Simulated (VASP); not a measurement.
# K3Sr (I4/mmm) in VASP: single point with PBEsol

Aim: the single point of K3Sr with PBEsol.

All numbers are computed with VASP 6.6.1; they aren't measurements. Logs are shortened: lines on timing, memory, paths and dates and some standing lists are left out, and cuts for length are marked.

### 1 The cell of the first run

It takes space group I4/mmm (No. 139, tetragonal). Conventional cell: a = 6.138 Å, b = 6.138 Å, c = 14.488 Å, α = 90.00°, β = 90.00°, γ = 90.00°. K (site symmetry -4m2) has 8 K at 4.34 to 4.75 Å and 4 Sr at 4.75 Å within 5.7 Å. Within 5.7 Å of K (site symmetry 4/mmm) lie 4 Sr at 4.34 Å and 8 K at 4.75 Å. Sr (site symmetry 4/mmm) has 12 K at 4.34 to 4.75 Å within 5.7 Å.

### 2 Single point, PBEsol (Ba replaced by Sr, lengths x 0.985, strained)

INCAR

```
SYSTEM = K3Sr
PREC     = Accurate       ! precision mode
ENCUT    = 520            ! plane-wave cutoff, eV
EDIFF    = 1E-7           ! SCF threshold, eV
ISMEAR   = 0              ! smearing method
SIGMA    = 0.1            ! smearing width, eV
LREAL    = .FALSE.        ! projectors in reciprocal space
LASPH    = .TRUE.         ! aspherical terms in the spheres
NELM     = 60             ! most SCF steps
ALGO     = Normal         ! electronic algorithm
ISIF     = 2              ! what is computed and relaxed
LWAVE    = .FALSE.        ! write WAVECAR
LCHARG   = .TRUE.         ! write CHGCAR
GGA      = PS             ! functional
LELF     = .TRUE.         ! ELF
LVHAR    = .TRUE.       
NBANDS   = 26             ! bands
```

KPOINTS

```
regular mesh
0
G
  4 4 4
  0 0 0
```

POSCAR

```
K3Sr
1.0
   -3.0688623108      3.0688623108      7.2439013705
    3.0688623108     -3.0688623108      7.2439013705
    3.0688623108      3.0688623108     -7.2439013705
K Sr
3 1
Direct
    0.7500000000      0.2500000000      0.5000000000
    0.2500000000      0.7500000000      0.5000000000
    0.5000000000      0.5000000000      0.0000000000
    0.0000000000      0.0000000000      0.0000000000
```

Potentials or basis: VASP PAW PBE potentials, release 64 (K_sv, Sr_sv).

The run is started by

```bash
cat potpaw_PBE.64/K_sv/POTCAR potpaw_PBE.64/Sr_sv/POTCAR > POTCAR
mpirun -np 1 vasp_std > vasp.out
```

OUTCAR:

```text
SYSTEM = K3Sr
   PREC = Accurate
   ENCUT = 520
   EDIFF = 1E-7
   ISMEAR = 0
   LREAL = .FALSE.
   LASPH = .TRUE.
   NELM = 60
   ISIF = 2
   GGA = PS

 ion  position               nearest neighbor table
   1  0.750  0.250  0.500-
   2  0.250  0.750  0.500-
   3  0.500  0.500  0.000-   4 4.34   4 4.34   4 4.34   4 4.34
   4  0.000  0.000  0.000-   3 4.34   3 4.34   3 4.34   3 4.34

  LATTYP: Found a body centered tetragonal cell.
 ALAT       =     6.1377246216
 C/A-ratio  =     2.3604517365

  Lattice vectors:

 A1 = (  -3.0688623108,   3.0688623108,   7.2439013705)
 A2 = (   3.0688623108,  -3.0688623108,   7.2439013705)
 A3 = (   3.0688623108,   3.0688623108,  -7.2439013705)

Analysis of symmetry for initial positions (statically):
=====================================================================
 Subroutine PRICEL returns:
 Original cell was already a primitive cell.

 Routine SETGRP: Setting up the symmetry group for a
 body centered tetragonal supercell.

 Subroutine GETGRP returns: Found 16 space group operations
 (whereof 16 operations were pure point group operations)
 out of a pool of 16 trial point group operations.

The static configuration has the point symmetry D_4h.

Analysis of symmetry for dynamics (positions and initial velocities):
=====================================================================
 Subroutine PRICEL returns:
 Original cell was already a primitive cell.

 Routine SETGRP: Setting up the symmetry group for a
 body centered tetragonal supercell.

 Subroutine GETGRP returns: Found 16 space group operations
 (whereof 16 operations were pure point group operations)
 out of a pool of 16 trial point group operations.

The dynamic configuration has the point symmetry D_4h.

 Subroutine INISYM returns: Found 16 space group operations
 (whereof 16 operations are pure point group operations),
 and found     1 'primitive' translations

----------------------------------------------------------------------------------------

                                     Primitive cell

  volume of cell :     272.8898

  direct lattice vectors                    reciprocal lattice vectors
    -3.068862311  3.068862311  7.243901370     0.000000000  0.162926827  0.069023579
     3.068862311 -3.068862311  7.243901370     0.162926827  0.000000000  0.069023579
     3.068862311  3.068862311 -7.243901370     0.162926827  0.162926827  0.000000000

  length of vectors
     8.444521232  8.444521232  8.444521232     0.176944640  0.176944640  0.230413329

  position of ions in fractional coordinates (direct lattice)
     0.750000000  0.250000000  0.500000000
     0.250000000  0.750000000  0.500000000
     0.500000000  0.500000000  0.000000000
     0.000000000  0.000000000  0.000000000

  ion indices of the primitive-cell ions
   primitive index   ion index
                 1           1
                 2           2
                 3           3
                 4           4

----------------------------------------------------------------------------------------

 KPOINTS: regular mesh

Automatic generation of k-mesh.
 Grid dimensions read from file:
 generate k-points for:    4    4    4

 Generating k-lattice:

  Cartesian coordinates                     Fractional coordinates (reciprocal lattice)
     0.000000000  0.040731707  0.017255895     0.250000000  0.000000000 -0.000000000
     0.040731707  0.000000000  0.017255895     0.000000000  0.250000000 -0.000000000
     0.040731707  0.040731707  0.000000000     0.000000000  0.000000000  0.250000000

  Length of vectors
     0.044236160  0.044236160  0.057603332

  Shift w.r.t. Gamma in fractional coordinates (k-lattice)
     0.000000000  0.000000000  0.000000000

 Subroutine IBZKPT returns following result:
 ===========================================

 Found     13 irreducible k-points:

 Following reciprocal coordinates:
            Coordinates               Weight
  0.000000  0.000000  0.000000      1.000000
  0.250000 -0.000000  0.000000      8.000000
  0.500000 -0.000000  0.000000      4.000000
  0.250000  0.250000  0.000000      8.000000
  0.500000  0.250000  0.000000     16.000000
 -0.250000  0.250000  0.000000      4.000000
  0.500000  0.500000  0.000000      2.000000
  0.250000  0.250000  0.250000      2.000000
 -0.250000  0.250000  0.250000      4.000000
  0.500000  0.500000  0.250000      4.000000
 -0.250000  0.500000  0.250000      8.000000
 -0.250000 -0.250000  0.250000      2.000000
  0.500000  0.500000  0.500000      1.000000
   k-points           NKPTS =     13   k-points in BZ     NKDIM =     13   number of bands    NBANDS=     26
   number of dos      NEDOS =    301   number of ions     NIONS =      4
   total plane-waves  NPLWV = 262144
   dimension x,y,z NGX =    64 NGY =   64 NGZ =   64
   dimension x,y,z NGXF=   128 NGYF=  128 NGZF=  128
   ions per type =               3   1
   NGX,Y,Z   is equivalent  to a cutoff of  12.60, 12.60, 12.60 a.u.
   NGXF,Y,Z  is equivalent  to a cutoff of  25.20, 25.20, 25.20 a.u.
 SYSTEM =  K3Sr
   PREC   = accura    normal or accurate (medium, high low for compatibility)
   ISTART =      0    job   : 0-new  1-cont  2-samecut
   ICHARG =      2    charge: 1-file 2-atom 10-const
   ISPIN  =      1    spin polarized calculation?
   LNONCOLLINEAR =      F non collinear calculations
   LSORBIT =      F    spin-orbit coupling
   LASPH  =      T    aspherical Exc in radial PAW
   ENCUT  =  520.0 eV  38.22 Ry    6.18 a.u.  15.70 15.70 15.70*2*pi/ulx,y,z
   NELM   =     60;   NELMIN=  2; NELMDL= -5     # of ELM steps
   EDIFF  = 0.1E-06   stopping-criterion for ELM
   LREAL  =      F    real-space projection
   EDIFFG = 0.1E-05   stopping-criterion for IOM
   NSW    =      0    number of steps for IOM
   IBRION =     -1    ionic relax: 0-MD 1-quasi-New 2-CG
   NFREE  =      0    steps in history (QN), initial steepest desc. (CG)
   ISIF   =      2    stress and relaxation
   ISYM   =      2    0-nonsym 1-usesym 2-fastsym
   POTIM  = 0.5000    time-step for ionic-motion
   TEBEG  =    0.0;   TEEND  =   0.0 temperature during run
   PSTRESS=    0.0 pullay stress
   NELECT =      37.0000    total number of electrons
   NUPDOWN=      -1.0000    fix difference up-down
   EMIN   =  10.00;   EMAX   =-10.00  energy-range for DOS
   EFERMI =   0.00;   METHOD = LEGACY
   ISMEAR =     0;   SIGMA  =   0.10  broadening in eV -4-tet -1-fermi 0-gaus
   EFERMI_NEDOS =   21; number of points for ismear=-14 and -15
   IALGO  =     38    algorithm
   IMIX   =      4    mixing-type and parameters
     AMIX     =   0.40;   BMIX     =  1.00
     AMIX_MAG =   1.60;   BMIX_MAG =  1.00
  volume/ion in A,a.u.               =      68.22       460.39
  Fermi-wavevector in a.u.,A,eV,Ry     =   0.841033  1.589322  9.623894  0.707336
  Thomas-Fermi vector in A             =   1.955512
   LORBIT       =      0    0 simple, 1 ext, 2 COOP (PROOUT), +10 PAW based schemes
   GGA     = PS    functional components
   LHFCALC =     F    Hartree Fock is set to
   AEXX    =    0.0000 exact exchange contribution
   IVDW    =     0    specifies the selected vdW correction
   LEPSILON=     F    determine dielectric tensor
   LRPA    =     F    only Hartree local field effects (RPA)
 non-spin polarized calculation
 Gauss-broadening in eV      SIGMA  =   0.10
  energy-cutoff  :      520.00
  volume of cell :      272.89
 maximum number of plane-waves:      7399
 NGX is ok and might be reduce to    64
   NGX = 31   NGY = 31   NGZ = 31

 number of electron      37.0000000 magnetization

 Free energy of the ion-electron system (eV)
  ---------------------------------------------------
  ext. energy  EPLUGINS =         0.00000000
  ---------------------------------------------------
  free energy    TOTEN  =        -4.70389665 eV

  energy without entropy =       -4.67501458  energy(sigma->0) =       -4.68945561

 E-fermi :   0.1529     XC(G=0):  -6.1318

 val. band max:        0.1526452650   @ k =   0.5000   0.5000   0.2500
 cond. band min:       0.2074401616   @ k =   0.0000   0.0000   0.0000
 fundamental gap:      0.0547948965
 Fermi energy:         0.1528878415

 k-point     1 :       0.0000    0.0000    0.0000
  band No.  band energies     occupation
      1     -37.3653      2.00000
      2     -31.5657      2.00000
      3     -31.5579      2.00000
      4     -31.5120      2.00000
      5     -19.3222      2.00000
      6     -19.3222      2.00000
[... 18 lines left out ...]
     25       1.9261      0.00000
     26       1.9261      0.00000

 k-point     2 :       0.2500   -0.0000    0.0000
  band No.  band energies     occupation
      1     -37.3652      2.00000
      2     -31.5645      2.00000
      3     -31.5591      2.00000
      4     -31.5120      2.00000
      5     -19.3227      2.00000
      6     -19.3221      2.00000
[... 18 lines left out ...]
     25       2.0680      0.00000
     26       2.1581      0.00000

 k-point     3 :       0.5000   -0.0000    0.0000
  band No.  band energies     occupation
      1     -37.3652      2.00000
      2     -31.5618      2.00000
      3     -31.5618      2.00000
      4     -31.5120      2.00000
      5     -19.3232      2.00000
      6     -19.3220      2.00000
[... 18 lines left out ...]
     25       2.1496      0.00000
     26       2.1909      0.00000

 k-point     4 :       0.2500    0.2500    0.0000
  band No.  band energies     occupation
      1     -37.3652      2.00000
      2     -31.5637      2.00000
      3     -31.5598      2.00000
      4     -31.5120      2.00000
      5     -19.3228      2.00000
      6     -19.3226      2.00000
[... 18 lines left out ...]
     25       2.2321      0.00000
     26       2.4026      0.00000
[... 177 lines left out ...]
      1     -37.3653      2.00000
      2     -31.5645      2.00000
      3     -31.5591      2.00000
      4     -31.5120      2.00000
      5     -19.3227      2.00000
      6     -19.3221      2.00000
[... 18 lines left out ...]
     25       2.0365      0.00000
     26       2.4770      0.00000

 k-point    12 :      -0.2500   -0.2500    0.2500
  band No.  band energies     occupation
      1     -37.3653      2.00000
      2     -31.5657      2.00000
      3     -31.5579      2.00000
      4     -31.5120      2.00000
      5     -19.3222      2.00000
      6     -19.3222      2.00000
[... 18 lines left out ...]
     25       1.8856      0.00000
     26       1.8856      0.00000

 k-point    13 :       0.5000    0.5000    0.5000
  band No.  band energies     occupation
      1     -37.3653      2.00000
      2     -31.5657      2.00000
      3     -31.5579      2.00000
      4     -31.5121      2.00000
      5     -19.3223      2.00000
      6     -19.3223      2.00000
[... 18 lines left out ...]
     25       1.8377      0.00000
     26       2.2616      0.00000

------------------------ aborting loop because EDIFF is reached ----------------------------------------

  FORCE on cell =-STRESS in cart. coord.  units (eV):
  Direction    XX          YY          ZZ          XY          YZ          ZX
  --------------------------------------------------------------------------------------
  -------------------------------------------------------------------------------------
  Total       -0.1937159     -0.1937159     -0.6264467      0.0000000     -0.0000000     -0.0000000
  in kB       -1.1373355     -1.1373355     -3.6779635      0.0000000     -0.0000000     -0.0000000
  external PRESSURE =      -1.9842115 kB  Pullay stress =       0.0000000 kB

 VOLUME and BASIS-vectors are now :
 -----------------------------------------------------------------------------
  energy-cutoff  :      520.00
  volume of cell :      272.89
      direct lattice vectors                 reciprocal lattice vectors
    -3.068862311  3.068862311  7.243901370     0.000000000  0.162926827  0.069023579
     3.068862311 -3.068862311  7.243901370     0.162926827  0.000000000  0.069023579
     3.068862311  3.068862311 -7.243901370     0.162926827  0.162926827  0.000000000

 POSITION                                       TOTAL-FORCE (eV/Angst)
 -----------------------------------------------------------------------------------
      0.00000      3.06886      3.62195         0.000000     -0.000000      0.000000
      3.06886      0.00000      3.62195        -0.000000      0.000000     -0.000000
      0.00000      0.00000      7.24390         0.000000      0.000000      0.000000
      0.00000      0.00000      0.00000         0.000000      0.000000      0.000000
 -----------------------------------------------------------------------------------
    total drift:                               -0.000000     -0.000000     -0.000000

  FREE ENERGIE OF THE ION-ELECTRON SYSTEM (eV)
  ---------------------------------------------------
  free  energy   TOTEN  =        -4.7038966476 eV

  energy  without entropy=       -4.6750145768  energy(sigma->0) =       -4.68945561
```

Run time: 2.6 min. Hardware: 1 thread of AMD EPYC 7R13 (Zen 3), shared host; peak memory 0.55 GiB.

What came out:

* Free energy: -4.7039 eV
* Pressure: -0.2 GPa
* Band gap on the k mesh: zero (an odd number of electrons rules out a gap without spin polarisation)

Caveat: the cell differs from its parent crystal (Ba replaced by Sr, lengths x 0.985, strained); the PAW data sets were made with another functional, which shifts forces and pressure a little.

The gap in the log of VASP goes by the Fermi energy; the results here count the filled bands.